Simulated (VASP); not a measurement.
# ScGePd (P-62m) in VASP: elastic constants with LDA

Aim: the elastic constants of ScGePd with LDA.

Program: VASP 6.6.1. These are calculated values, not measurements. Logs are shortened: lines on timing, memory, paths and dates and some standing lists are left out, and cuts for length are marked.

## (1) The cell of the first run

The structure is hexagonal, space group P-62m (No. 189). The conventional cell has a = 6.625 Å, b = 6.625 Å, c = 3.845 Å, α = 90.00°, β = 90.00°, γ = 120.00°. Within 3.6 Å of Sc (site symmetry m2m) lie 5 Ge at 2.76 to 2.80 Å and 6 Pd at 2.90 to 3.10 Å and 4 Sc at 3.43 Å. Ge (site symmetry -6) has 3 Pd at 2.53 Å and 6 Sc at 2.76 Å within 3.3 Å. Ge (site symmetry -62m) has 6 Pd at 2.53 Å and 3 Sc at 2.80 Å within 3.3 Å. Within 3.3 Å of Pd (site symmetry m2m) lie 4 Ge at 2.53 Å and 2 Pd at 2.86 Å and 6 Sc at 2.90 to 3.10 Å.

## (2) Elastic constants, LDA

Contents of INCAR:

```
SYSTEM = ScGePd
PREC = Accurate
ENCUT = 600
EDIFF = 1E-8
ISMEAR = 0
SIGMA = 0.05
LREAL = .False.
LASPH = .True.
NELM = 80
ALGO = Normal
ISIF = 3
LWAVE = .False.
LCHARG = .False.
GGA = CA
NBANDS = 62
IBRION = 6
NFREE = 2
POTIM = 0.015
NSW = 1
KPAR = 4
```

Contents of KPOINTS:

```
Automatic mesh
0
Gamma
  3 3 4
  0 0 0
```

Contents of POSCAR:

```
ScGePd
1.0
    6.6251721416      0.0000000000      0.0000000000
   -3.3125860708      5.7375673791      0.0000000000
    0.0000000000      0.0000000000      3.8451291237
Sc Ge Pd
3 3 3
Direct
    0.0000000000      0.5772866917      0.0000000000
    0.4227133083      0.4227133083      0.0000000000
    0.5772866917      0.0000000000      0.0000000000
    0.3333333333      0.6666666667      0.5000000000
    0.6666666667      0.3333333333      0.5000000000
    0.0000000000      0.0000000000      0.0000000000
    0.0000000000      0.2490355657      0.5000000000
    0.7509644343      0.7509644343      0.5000000000
    0.2490355657      0.0000000000      0.5000000000
```

Potentials or basis: VASP PAW LDA potentials, release 64 (Sc_sv, Ge_d, Pd).

Started as:

```sh
$ cat potpaw_LDA.64/Sc_sv/POTCAR potpaw_LDA.64/Ge_d/POTCAR potpaw_LDA.64/Pd/POTCAR > POTCAR
$ mpirun -np 4 vasp_std > vasp.out
```

OUTCAR:

```text
SYSTEM = ScGePd
   PREC = Accurate
   ENCUT = 600
   EDIFF = 1E-8
   ISMEAR = 0
   LREAL = .False.
   LASPH = .True.
   NELM = 80
   ISIF = 3
   GGA = CA
   IBRION = 6
   NFREE = 2
   POTIM = 0.015
   NSW = 1

 ion  position               nearest neighbor table
   1  0.000  0.577  0.000-   4 2.76   4 2.76   5 2.76   5 2.76   6 2.80   7 2.90   7 2.90   8 3.10
                             8 3.10   9 3.10   9 3.10   2 3.43   2 3.43   3 3.43   3 3.43
   2  0.423  0.423  0.000-   5 2.76   5 2.76   4 2.76   4 2.76   6 2.80   8 2.90   8 2.90   7 3.10
                             7 3.10   9 3.10   9 3.10   1 3.43   1 3.43   3 3.43   3 3.43
   3  0.577  0.000  0.000-   5 2.76   5 2.76   4 2.76   4 2.76   6 2.80   9 2.90   9 2.90   7 3.10
                             7 3.10   8 3.10   8 3.10   2 3.43   1 3.43   2 3.43   1 3.43
   4  0.333  0.667  0.500-   9 2.53   7 2.53   8 2.53   1 2.76   1 2.76   3 2.76   3 2.76   2 2.76
                             2 2.76
   5  0.667  0.333  0.500-   7 2.53   9 2.53   8 2.53   3 2.76   3 2.76   1 2.76   1 2.76   2 2.76
                             2 2.76
   6  0.000  0.000  0.000-   9 2.53   9 2.53   7 2.53   7 2.53   8 2.53   8 2.53   3 2.80   2 2.80
                             1 2.80
   7  0.000  0.249  0.500-   6 2.53   6 2.53   5 2.53   4 2.53   9 2.86   8 2.86   1 2.90   1 2.90
                             2 3.10   2 3.10   3 3.10   3 3.10
   8  0.751  0.751  0.500-   6 2.53   6 2.53   4 2.53   5 2.53   9 2.86   7 2.86   2 2.90   2 2.90
                             1 3.10   1 3.10   3 3.10   3 3.10
   9  0.249  0.000  0.500-   6 2.53   6 2.53   4 2.53   5 2.53   8 2.86   7 2.86   3 2.90   3 2.90
                             2 3.10   2 3.10   1 3.10   1 3.10

  LATTYP: Found a hexagonal cell.
 ALAT       =     6.6251721416
 C/A-ratio  =     0.5803817684

  Lattice vectors:

 A1 = (   6.6251721416,   0.0000000000,   0.0000000000)
 A2 = (  -3.3125860708,   5.7375673791,   0.0000000000)
 A3 = (   0.0000000000,   0.0000000000,   3.8451291237)

Analysis of symmetry for initial positions (statically):
=====================================================================
 Subroutine PRICEL returns:
 Original cell was already a primitive cell.

 Routine SETGRP: Setting up the symmetry group for a
 hexagonal supercell.

 Subroutine GETGRP returns: Found 12 space group operations
 (whereof 12 operations were pure point group operations)
 out of a pool of 24 trial point group operations.

The static configuration has the point symmetry D_3h.

Analysis of symmetry for dynamics (positions and initial velocities):
=====================================================================
 Subroutine PRICEL returns:
 Original cell was already a primitive cell.

 Routine SETGRP: Setting up the symmetry group for a
 hexagonal supercell.

 Subroutine GETGRP returns: Found 12 space group operations
 (whereof 12 operations were pure point group operations)
 out of a pool of 24 trial point group operations.

The dynamic configuration has the point symmetry D_3h.

 Subroutine INISYM returns: Found 12 space group operations
 (whereof 12 operations are pure point group operations),
 and found     1 'primitive' translations

----------------------------------------------------------------------------------------

                                     Primitive cell

  volume of cell :     146.1625

  direct lattice vectors                    reciprocal lattice vectors
     6.625172142  0.000000000  0.000000000     0.150939474  0.087144946  0.000000000
    -3.312586071  5.737567379  0.000000000     0.000000000  0.174289892  0.000000000
     0.000000000  0.000000000  3.845129124     0.000000000  0.000000000  0.260069290

  length of vectors
     6.625172142  6.625172142  3.845129124     0.174289892  0.174289892  0.260069290

  position of ions in fractional coordinates (direct lattice)
     0.000000000  0.577286692  0.000000000
     0.422713308  0.422713308  0.000000000
     0.577286692  0.000000000  0.000000000
[... 107 lines left out ...]
 Gauss-broadening in eV      SIGMA  =   0.05
  energy-cutoff  :      600.00
  volume of cell :      146.16
 maximum number of plane-waves:      4905
 NGX is ok and might be reduce to    54
   NGX = 27   NGY = 27   NGZ = 15

--------------------------------------- Ionic step        1  -------------------------------------------

 number of electron     104.9999980 magnetization

 Free energy of the ion-electron system (eV)
  ---------------------------------------------------
  ext. energy  EPLUGINS =         0.00000000
  ---------------------------------------------------
  free energy    TOTEN  =       -64.22580325 eV

  energy without entropy =      -64.21014425  energy(sigma->0) =      -64.21797375

------------------------ aborting loop because EDIFF is reached ----------------------------------------

  FORCE on cell =-STRESS in cart. coord.  units (eV):
  Direction    XX          YY          ZZ          XY          YZ          ZX
  --------------------------------------------------------------------------------------
  -------------------------------------------------------------------------------------
  Total        0.4885801      0.4885801      0.5408343      0.0000000     -0.0000000      0.0000000
  in kB        5.3556284      5.3556284      5.9284197      0.0000000     -0.0000000      0.0000000
  external PRESSURE =       5.5465588 kB  Pullay stress =       0.0000000 kB
[... 110 lines left out ...]
  FREE ENERGIE OF THE ION-ELECTRON SYSTEM (eV)
  ---------------------------------------------------
  free  energy   TOTEN  =       -64.1923115664 eV

  energy  without entropy=      -64.1776097207  energy(sigma->0) =      -64.18496064

[... ionic steps 4 to 26 ...]

--------------------------------------- Ionic step       27  -------------------------------------------

 number of electron     104.9999979 magnetization

------------------------ aborting loop because EDIFF is reached ----------------------------------------
[... 81 lines left out ...]
--------------------------------------- Ionic step       29  -------------------------------------------

 number of electron     104.9999980 magnetization

 Free energy of the ion-electron system (eV)
  ---------------------------------------------------
  ext. energy  EPLUGINS =         0.00000000
  ---------------------------------------------------
  free energy    TOTEN  =       -64.22540754 eV

  energy without entropy =      -64.20973644  energy(sigma->0) =      -64.21757199

 E-fermi :   7.7521     XC(G=0): -12.3840

 val. band max:        7.7464996271   @ k =   0.0000  -0.3333   0.2500
 cond. band min:       7.8513360774   @ k =   0.0000   0.0000   0.2500
 fundamental gap:      0.1048364503
 Fermi energy:         7.7521235639

 k-point     1 :       0.0000    0.0000    0.0000
  band No.  band energies     occupation
      1     -40.9555      2.00000
      2     -40.9369      2.00000
      3     -40.9368      2.00000
      4     -20.0335      2.00000
      5     -20.0333      2.00000
      6     -20.0146      2.00000
[... 935 lines left out ...]
  FREE ENERGIE OF THE ION-ELECTRON SYSTEM (eV)
  ---------------------------------------------------
  free  energy   TOTEN  =       -64.2254075364 eV

  energy  without entropy=      -64.2097364424  energy(sigma->0) =      -64.21757199

 INTERNAL STRAIN TENSORS FROM STRAINED CELLS
 ============================================

 INTERNAL STRAIN TENSOR FOR ION    1 for displacements in x,y,z  (eV/Angst):
          X           Y           Z          XY          YZ          ZX
  --------------------------------------------------------------------------------
  x     3.98529    -5.22195     1.78350    -0.12152     0.00014     0.00044
  y     1.22734     0.96078    -3.08911    -4.50412    -0.00023     0.00035
  z     0.00000     0.00000     0.00000     0.00000    -2.24338     1.29516

 INTERNAL STRAIN TENSORS FROM DISPLACED ATOMS
 ============================================

 INTERNAL STRAIN TENSOR FOR ION    1 for displacements in x,y,z  (eV/Angst):
          X           Y           Z          XY          YZ          ZX
  --------------------------------------------------------------------------------
  x     4.08733    -5.22702     1.48541    -0.12487     0.00000     0.00000
  y     1.11187     0.86214    -2.57281    -4.51299     0.00000     0.00000
  z    -0.00000     0.00000    -0.00000     0.00000    -2.22827     1.28649

 INTERNAL STRAIN TENSOR FOR ION    9 for displacements in x,y,z  (eV/Angst):
          X           Y           Z          XY          YZ          ZX
  --------------------------------------------------------------------------------
  x     1.11512     2.34044    -4.61332     0.00000     0.00000     0.00000
  y     0.00000     0.00000     0.00000     6.52880     0.00000     0.00000
  z     0.00000     0.00000     0.00000     0.00000    -0.00000    -3.56565

 Eigenvectors and eigenvalues of the dynamical matrix
   1 f  =    8.056734 THz    50.621954 2PiTHz  268.743723 cm-1    33.319960 meV
   2 f  =    8.056734 THz    50.621954 2PiTHz  268.743723 cm-1    33.319960 meV
   3 f  =    7.290079 THz    45.804919 2PiTHz  243.170872 cm-1    30.149332 meV
   4 f  =    6.938825 THz    43.597925 2PiTHz  231.454295 cm-1    28.696662 meV
   5 f  =    6.938825 THz    43.597925 2PiTHz  231.454295 cm-1    28.696662 meV
   6 f  =    6.704335 THz    42.124580 2PiTHz  223.632550 cm-1    27.726890 meV
[... 16 lines left out ...]
  23 f  =    2.606434 THz    16.376709 2PiTHz   86.941284 cm-1    10.779341 meV
  24 f  =    2.195121 THz    13.792353 2PiTHz   73.221362 cm-1     9.078288 meV
  25 f/i=    0.004843 THz     0.030432 2PiTHz    0.161557 cm-1     0.020030 meV
  26 f/i=    0.007086 THz     0.044526 2PiTHz    0.236380 cm-1     0.029307 meV
  27 f/i=    0.007086 THz     0.044526 2PiTHz    0.236380 cm-1     0.029307 meV

 ELASTIC MODULI CONTR FROM IONIC RELAXATION (kBar)
 Direction    XX          YY          ZZ          XY          YZ          ZX
 --------------------------------------------------------------------------------
 XX        -294.4585    262.6398     41.9644     -0.0000      0.0000      0.0000
 YY         262.6398   -294.4585     41.9644      0.0000     -0.0000     -0.0000
 ZZ          41.9644     41.9644   -110.7029     -0.0000      0.0000     -0.0000
 XY           0.0000      0.0000     -0.0000   -278.5491      0.0000      0.0000
 YZ           0.0000     -0.0000      0.0000      0.0000    -86.5550     -0.0000
 ZX           0.0000     -0.0000     -0.0000      0.0000     -0.0000    -86.5549
 --------------------------------------------------------------------------------

 TOTAL ELASTIC MODULI (kBar)
 Direction    XX          YY          ZZ          XY          YZ          ZX
 --------------------------------------------------------------------------------
 XX        2116.0989   1149.0805   1203.4169     -0.0000      0.0000      0.0000
 YY        1149.0805   2116.0989   1203.4169      0.0000     -0.0000     -0.0000
 ZZ        1203.4169   1203.4169   1937.4425     -0.0000      0.0000     -0.0000
 XY           0.0000      0.0000     -0.0000    483.5092      0.0000      0.0000
 YZ           0.0000     -0.0000      0.0000      0.0000    726.3906     -0.0000
 ZX           0.0000     -0.0000     -0.0000      0.0000     -0.0000    726.3907
 --------------------------------------------------------------------------------
```

Wall time 34 min (4 MPI ranks of Intel Xeon Platinum 8488C (Sapphire Rapids), shared host); peak memory 0.42 GiB.

Results:

| Property | Result |
| --- | --- |
| Voigt bulk modulus | 148 GPa |
| Highest phonon frequency at Γ, LO-TO splitting left out | 269 cm⁻¹ |

Phonon frequencies in cm⁻¹ (negative: imaginary):
```tsv
q point	frequencies
(0.000, 0.000, 0.000)	0 0 0 73 87 87 90 90 128 133 133 169 174 174 179 188 188 203 219 223 224 224 231 231 243 269 269
```

Elastic tensor in Voigt notation (GPa, in the Cartesian axes of the cell as first typed):
```
212 115 120   0   0   0
115 212 120   0   0   0
120 120 194   0   0   0
  0   0   0  73   0   0
  0   0   0   0  73   0
  0   0   0   0   0  48
```

Clamped-ion elastic tensor (GPa):
```
241  89 116   0   0   0
 89 241 116   0   0   0
116 116 205   0   0   0
  0   0   0  81   0   0
  0   0   0   0  81   0
  0   0   0   0   0  76
```

Caveat: the k points lie up to 0.41 Å⁻¹ apart.
